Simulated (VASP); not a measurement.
# YZn (Pm-3m) in VASP: notebook, part 2 of 2

VASP 6.6.1. The steps go on from the part before.

## Step 4: Single point, r2SCAN

This run uses another cell than the first one, of 22.19 Å³/atom, 1.043 times its volume.

Input file POSCAR:

```
YZn
1.0
    3.5403703900      0.0000000000      0.0000000000
    0.0000000000      3.5403703900      0.0000000000
    0.0000000000      0.0000000000      3.5403703900
Y Zn
1 1
Direct
    0.0000000000      0.0000000000      0.0000000000
    0.5000000000      0.5000000000      0.5000000000
```

Input file INCAR.step1:

```
PREC     = Accurate       # precision mode
ENCUT    = 520            # plane-wave cutoff, eV
ISMEAR   = -1             # smearing method
SIGMA    = 0.1            # smearing width, eV
LREAL    = F              # projectors in reciprocal space
LASPH    = T              # aspherical terms in the spheres
NELM     = 80             # most SCF steps
NBANDS   = 18             # bands
GGA      = PE             # functional
ALGO     = Normal         # electronic algorithm
EDIFF    = 1E-4           # SCF threshold, eV
LWAVE    = T              # write WAVECAR
LCHARG   = F              # write CHGCAR
```

Input file INCAR.step2:

```
PREC     = Accurate       # precision mode
ENCUT    = 520            # plane-wave cutoff, eV
EDIFF    = 1E-7           # SCF threshold, eV
ISMEAR   = -1             # smearing method
SIGMA    = 0.1            # smearing width, eV
LREAL    = F              # projectors in reciprocal space
LASPH    = T              # aspherical terms in the spheres
NELM     = 80             # most SCF steps
ALGO     = Normal         # electronic algorithm
ISIF     = 2              # what is computed and relaxed
LWAVE    = F              # write WAVECAR
LCHARG   = F              # write CHGCAR
METAGGA  = R2SCAN         # meta-GGA
LMIXTAU  = T            
NBANDS   = 18             # bands
ISTART   = 1
```

Input file KPOINTS:

```
Automatic mesh
0
Gamma
  9 9 9
```

Potentials or basis: VASP PAW PBE potentials, release 64 (Y_sv, Zn).

On the command line:

```console
$ cat potpaw_PBE.64/Y_sv/POTCAR potpaw_PBE.64/Zn/POTCAR > POTCAR
$ cp INCAR.step1 INCAR
$ mpirun -np 1 vasp_std > vasp.out
$ cp INCAR.step2 INCAR
$ mpirun -np 1 vasp_std > vasp.out
```

OUTCAR:

```text
PREC = Accurate
   ENCUT = 520
   EDIFF = 1E-7
   ISMEAR = -1
   LREAL = F
   LASPH = T
   NELM = 80
   ISIF = 2
   METAGGA = R2SCAN
   ISTART = 1

 ion  position               nearest neighbor table
   1  0.000  0.000  0.000-   2 3.07   2 3.07   2 3.07   2 3.07   2 3.07   2 3.07   2 3.07   2 3.07

   2  0.500  0.500  0.500-   1 3.07   1 3.07   1 3.07   1 3.07   1 3.07   1 3.07   1 3.07   1 3.07

  LATTYP: Found a simple cubic cell.
 ALAT       =     3.5403703900

  Lattice vectors:

 A1 = (   3.5403703900,   0.0000000000,   0.0000000000)
 A2 = (   0.0000000000,   3.5403703900,   0.0000000000)
 A3 = (   0.0000000000,   0.0000000000,   3.5403703900)

Analysis of symmetry for initial positions (statically):
=====================================================================
 Subroutine PRICEL returns:
 Original cell was already a primitive cell.

 Routine SETGRP: Setting up the symmetry group for a
 simple cubic supercell.

 Subroutine GETGRP returns: Found 48 space group operations
 (whereof 48 operations were pure point group operations)
 out of a pool of 48 trial point group operations.

The static configuration has the point symmetry O_h .

Analysis of symmetry for dynamics (positions and initial velocities):
=====================================================================
 Subroutine PRICEL returns:
 Original cell was already a primitive cell.

 Routine SETGRP: Setting up the symmetry group for a
 simple cubic supercell.

 Subroutine GETGRP returns: Found 48 space group operations
 (whereof 48 operations were pure point group operations)
 out of a pool of 48 trial point group operations.

The dynamic configuration has the point symmetry O_h .

 Subroutine INISYM returns: Found 48 space group operations
 (whereof 48 operations are pure point group operations),
 and found     1 'primitive' translations

----------------------------------------------------------------------------------------

                                     Primitive cell

  volume of cell :      44.3758

  direct lattice vectors                    reciprocal lattice vectors
     3.540370390  0.000000000  0.000000000     0.282456322  0.000000000  0.000000000
     0.000000000  3.540370390  0.000000000     0.000000000  0.282456322  0.000000000
     0.000000000  0.000000000  3.540370390     0.000000000  0.000000000  0.282456322

  length of vectors
     3.540370390  3.540370390  3.540370390     0.282456322  0.282456322  0.282456322

  position of ions in fractional coordinates (direct lattice)
     0.000000000  0.000000000  0.000000000
     0.500000000  0.500000000  0.500000000

  ion indices of the primitive-cell ions
   primitive index   ion index
                 1           1
                 2           2

----------------------------------------------------------------------------------------

 KPOINTS: Automatic mesh

Automatic generation of k-mesh.
 Grid dimensions read from file:
 generate k-points for:    9    9    9

 Generating k-lattice:

  Cartesian coordinates                     Fractional coordinates (reciprocal lattice)
     0.031384036  0.000000000  0.000000000     0.111111111  0.000000000  0.000000000
     0.000000000  0.031384036  0.000000000     0.000000000  0.111111111  0.000000000
     0.000000000  0.000000000  0.031384036     0.000000000  0.000000000  0.111111111

  Length of vectors
     0.031384036  0.031384036  0.031384036

  Shift w.r.t. Gamma in fractional coordinates (k-lattice)
     0.000000000  0.000000000  0.000000000

 Subroutine IBZKPT returns following result:
 ===========================================

 Found     35 irreducible k-points:

 Following reciprocal coordinates:
            Coordinates               Weight
  0.000000  0.000000  0.000000      1.000000
  0.111111  0.000000  0.000000      6.000000
  0.222222  0.000000  0.000000      6.000000
  0.333333  0.000000  0.000000      6.000000
  0.444444  0.000000  0.000000      6.000000
  0.111111  0.111111  0.000000     12.000000
[... 16 lines left out ...]
  0.333333  0.333333  0.111111     24.000000
  0.444444  0.333333  0.111111     48.000000
 [... further k-points ...]
   k-points           NKPTS =     35   k-points in BZ     NKDIM =     35   number of bands    NBANDS=     18
   number of dos      NEDOS =    301   number of ions     NIONS =      2
   total plane-waves  NPLWV =  21952
   dimension x,y,z NGX =    28 NGY =   28 NGZ =   28
   dimension x,y,z NGXF=    56 NGYF=   56 NGZF=   56
   ions per type =               1   1
   NGX,Y,Z   is equivalent  to a cutoff of  13.15, 13.15, 13.15 a.u.
   NGXF,Y,Z  is equivalent  to a cutoff of  26.30, 26.30, 26.30 a.u.
 SYSTEM =  unknown system
   PREC   = accura    normal or accurate (medium, high low for compatibility)
   ISTART =      1    job   : 0-new  1-cont  2-samecut
   ICHARG =      0    charge: 1-file 2-atom 10-const
   ISPIN  =      1    spin polarized calculation?
   LNONCOLLINEAR =      F non collinear calculations
   LSORBIT =      F    spin-orbit coupling
   LASPH  =      T    aspherical Exc in radial PAW
   ENCUT  =  520.0 eV  38.22 Ry    6.18 a.u.   6.58  6.58  6.58*2*pi/ulx,y,z
   NELM   =     80;   NELMIN=  2; NELMDL=  0     # of ELM steps
   EDIFF  = 0.1E-06   stopping-criterion for ELM
   LREAL  =      F    real-space projection
   EDIFFG = 0.1E-05   stopping-criterion for IOM
   NSW    =      0    number of steps for IOM
   IBRION =     -1    ionic relax: 0-MD 1-quasi-New 2-CG
   NFREE  =      0    steps in history (QN), initial steepest desc. (CG)
   ISIF   =      2    stress and relaxation
   ISYM   =      2    0-nonsym 1-usesym 2-fastsym
   POTIM  = 0.5000    time-step for ionic-motion
   TEBEG  =    0.0;   TEEND  =   0.0 temperature during run
   PSTRESS=    0.0 pullay stress
   NELECT =      23.0000    total number of electrons
   NUPDOWN=      -1.0000    fix difference up-down
   EMIN   =  10.00;   EMAX   =-10.00  energy-range for DOS
   EFERMI =   0.00;   METHOD = LEGACY
   ISMEAR =    -1;   SIGMA  =   0.10  broadening in eV -4-tet -1-fermi 0-gaus
   EFERMI_NEDOS =   21; number of points for ismear=-14 and -15
   IALGO  =     38    algorithm
   IMIX   =      4    mixing-type and parameters
     AMIX     =   0.40;   BMIX     =  1.00
     AMIX_MAG =   1.60;   BMIX_MAG =  1.00
  volume/ion in A,a.u.               =      22.19       149.73
  Fermi-wavevector in a.u.,A,eV,Ry     =   1.315029  2.485045 23.528581  1.729302
  Thomas-Fermi vector in A             =   2.445241
   LORBIT       =      0    0 simple, 1 ext, 2 COOP (PROOUT), +10 PAW based schemes
   METAGGA = R2SCAN    functional components
   LHFCALC =     F    Hartree Fock is set to
   AEXX    =    0.0000 exact exchange contribution
   IVDW    =     0    specifies the selected vdW correction
   LEPSILON=     F    determine dielectric tensor
   LRPA    =     F    only Hartree local field effects (RPA)
 non-spin polarized calculation
  energy-cutoff  :      520.00
  volume of cell :       44.38
 maximum number of plane-waves:      1213
 NGX is ok and might be reduce to    28
   NGX = 13   NGY = 13   NGZ = 13

 number of electron      23.0000019 magnetization

 Free energy of the ion-electron system (eV)
  ---------------------------------------------------
  ext. energy  EPLUGINS =         0.00000000
  ---------------------------------------------------
  free energy    TOTEN  =       -30.01583274 eV

  energy without entropy =      -29.96327479  energy(sigma->0) =      -29.98955377

 E-fermi :   3.3374     XC(G=0): -11.2846

 val. band max:        3.3331757094   @ k =   0.1111   0.0000   0.0000
 cond. band min:       3.3411522112   @ k =   0.4444   0.3333   0.0000
 fundamental gap:      0.0079765017
 Fermi energy:         3.3374404869

 k-point     1 :       0.0000    0.0000    0.0000
  band No.  band energies     occupation
      1     -40.9104      2.00000
      2     -20.0971      2.00000
      3     -20.0971      2.00000
      4     -20.0971      2.00000
      5      -4.1726      2.00000
      6      -4.0979      2.00000
[... 10 lines left out ...]
     17       8.3073      0.00000
     18       8.3073      0.00000
[... 463 lines left out ...]
 k-point    24 :       0.4444    0.3333    0.1111
  band No.  band energies     occupation
      1     -40.8599      2.00000
      2     -20.4132      2.00000
      3     -20.3244      2.00000
      4     -20.0785      2.00000
      5      -4.0392      2.00000
      6      -3.9890      2.00000
[... 10 lines left out ...]
     17       9.4672      0.00000
     18      11.5354      0.00000

 [... further k-points ...]

------------------------ aborting loop because EDIFF is reached ----------------------------------------

  FORCE on cell =-STRESS in cart. coord.  units (eV):
  Direction    XX          YY          ZZ          XY          YZ          ZX
  --------------------------------------------------------------------------------------
  -------------------------------------------------------------------------------------
  Total        0.4033254      0.4033254      0.4033254     -0.0000000      0.0000000     -0.0000000
  in kB       14.5619680     14.5619680     14.5619680     -0.0000000      0.0000000     -0.0000000
  external PRESSURE =      14.5619680 kB  Pullay stress =       0.0000000 kB

 VOLUME and BASIS-vectors are now :
 -----------------------------------------------------------------------------
  energy-cutoff  :      520.00
  volume of cell :       44.38
      direct lattice vectors                 reciprocal lattice vectors
     3.540370390  0.000000000  0.000000000     0.282456322  0.000000000  0.000000000
     0.000000000  3.540370390  0.000000000     0.000000000  0.282456322  0.000000000
     0.000000000  0.000000000  3.540370390     0.000000000  0.000000000  0.282456322

 POSITION                                       TOTAL-FORCE (eV/Angst)
 -----------------------------------------------------------------------------------
      0.00000      0.00000      0.00000         0.000000      0.000000      0.000000
      1.77019      1.77019      1.77019         0.000000      0.000000      0.000000
 -----------------------------------------------------------------------------------
    total drift:                                0.000000      0.000000      0.000000

  FREE ENERGIE OF THE ION-ELECTRON SYSTEM (eV)
  ---------------------------------------------------
  free  energy   TOTEN  =       -30.0158327450 eV

  energy  without entropy=      -29.9632747877  energy(sigma->0) =      -29.98955377
```

It took 66 s on 1 thread of Intel Xeon Platinum 8559C (Emerald Rapids), shared host; peak memory 0.19 GiB.

What came out:

* Free energy: -30.0158 eV
* Pressure: 1.5 GPa
* Band gap on the k mesh: none (metal or under the smearing width)

Caveat: the PAW data sets were made with another functional, which shifts forces and pressure a little.

## Step 5: Overview

```csv
cell,gap on the mesh (eV),pressure (GPa)
"Pm-3m, 21.28 Å³/atom",none,4.7
"Pm-3m, 21.74 Å³/atom",none,3.0
"Pm-3m, 22.19 Å³/atom",none,1.5
```

Alike in all rows: task single point; level r2SCAN; potentials or basis VASP PAW PBE potentials, release 64 (Y_sv, Zn); no spin polarisation; k mesh 9 × 9 × 9; cutoff (eV) 520; smearing fermi-dirac 0.1 eV.

Every run on the cell as given and a fine mesh finds a metal.

Caveats: the PAW data sets were made with another functional, which shifts forces and pressure a little.

Absolute energies hang on the potentials; compare differences alone.
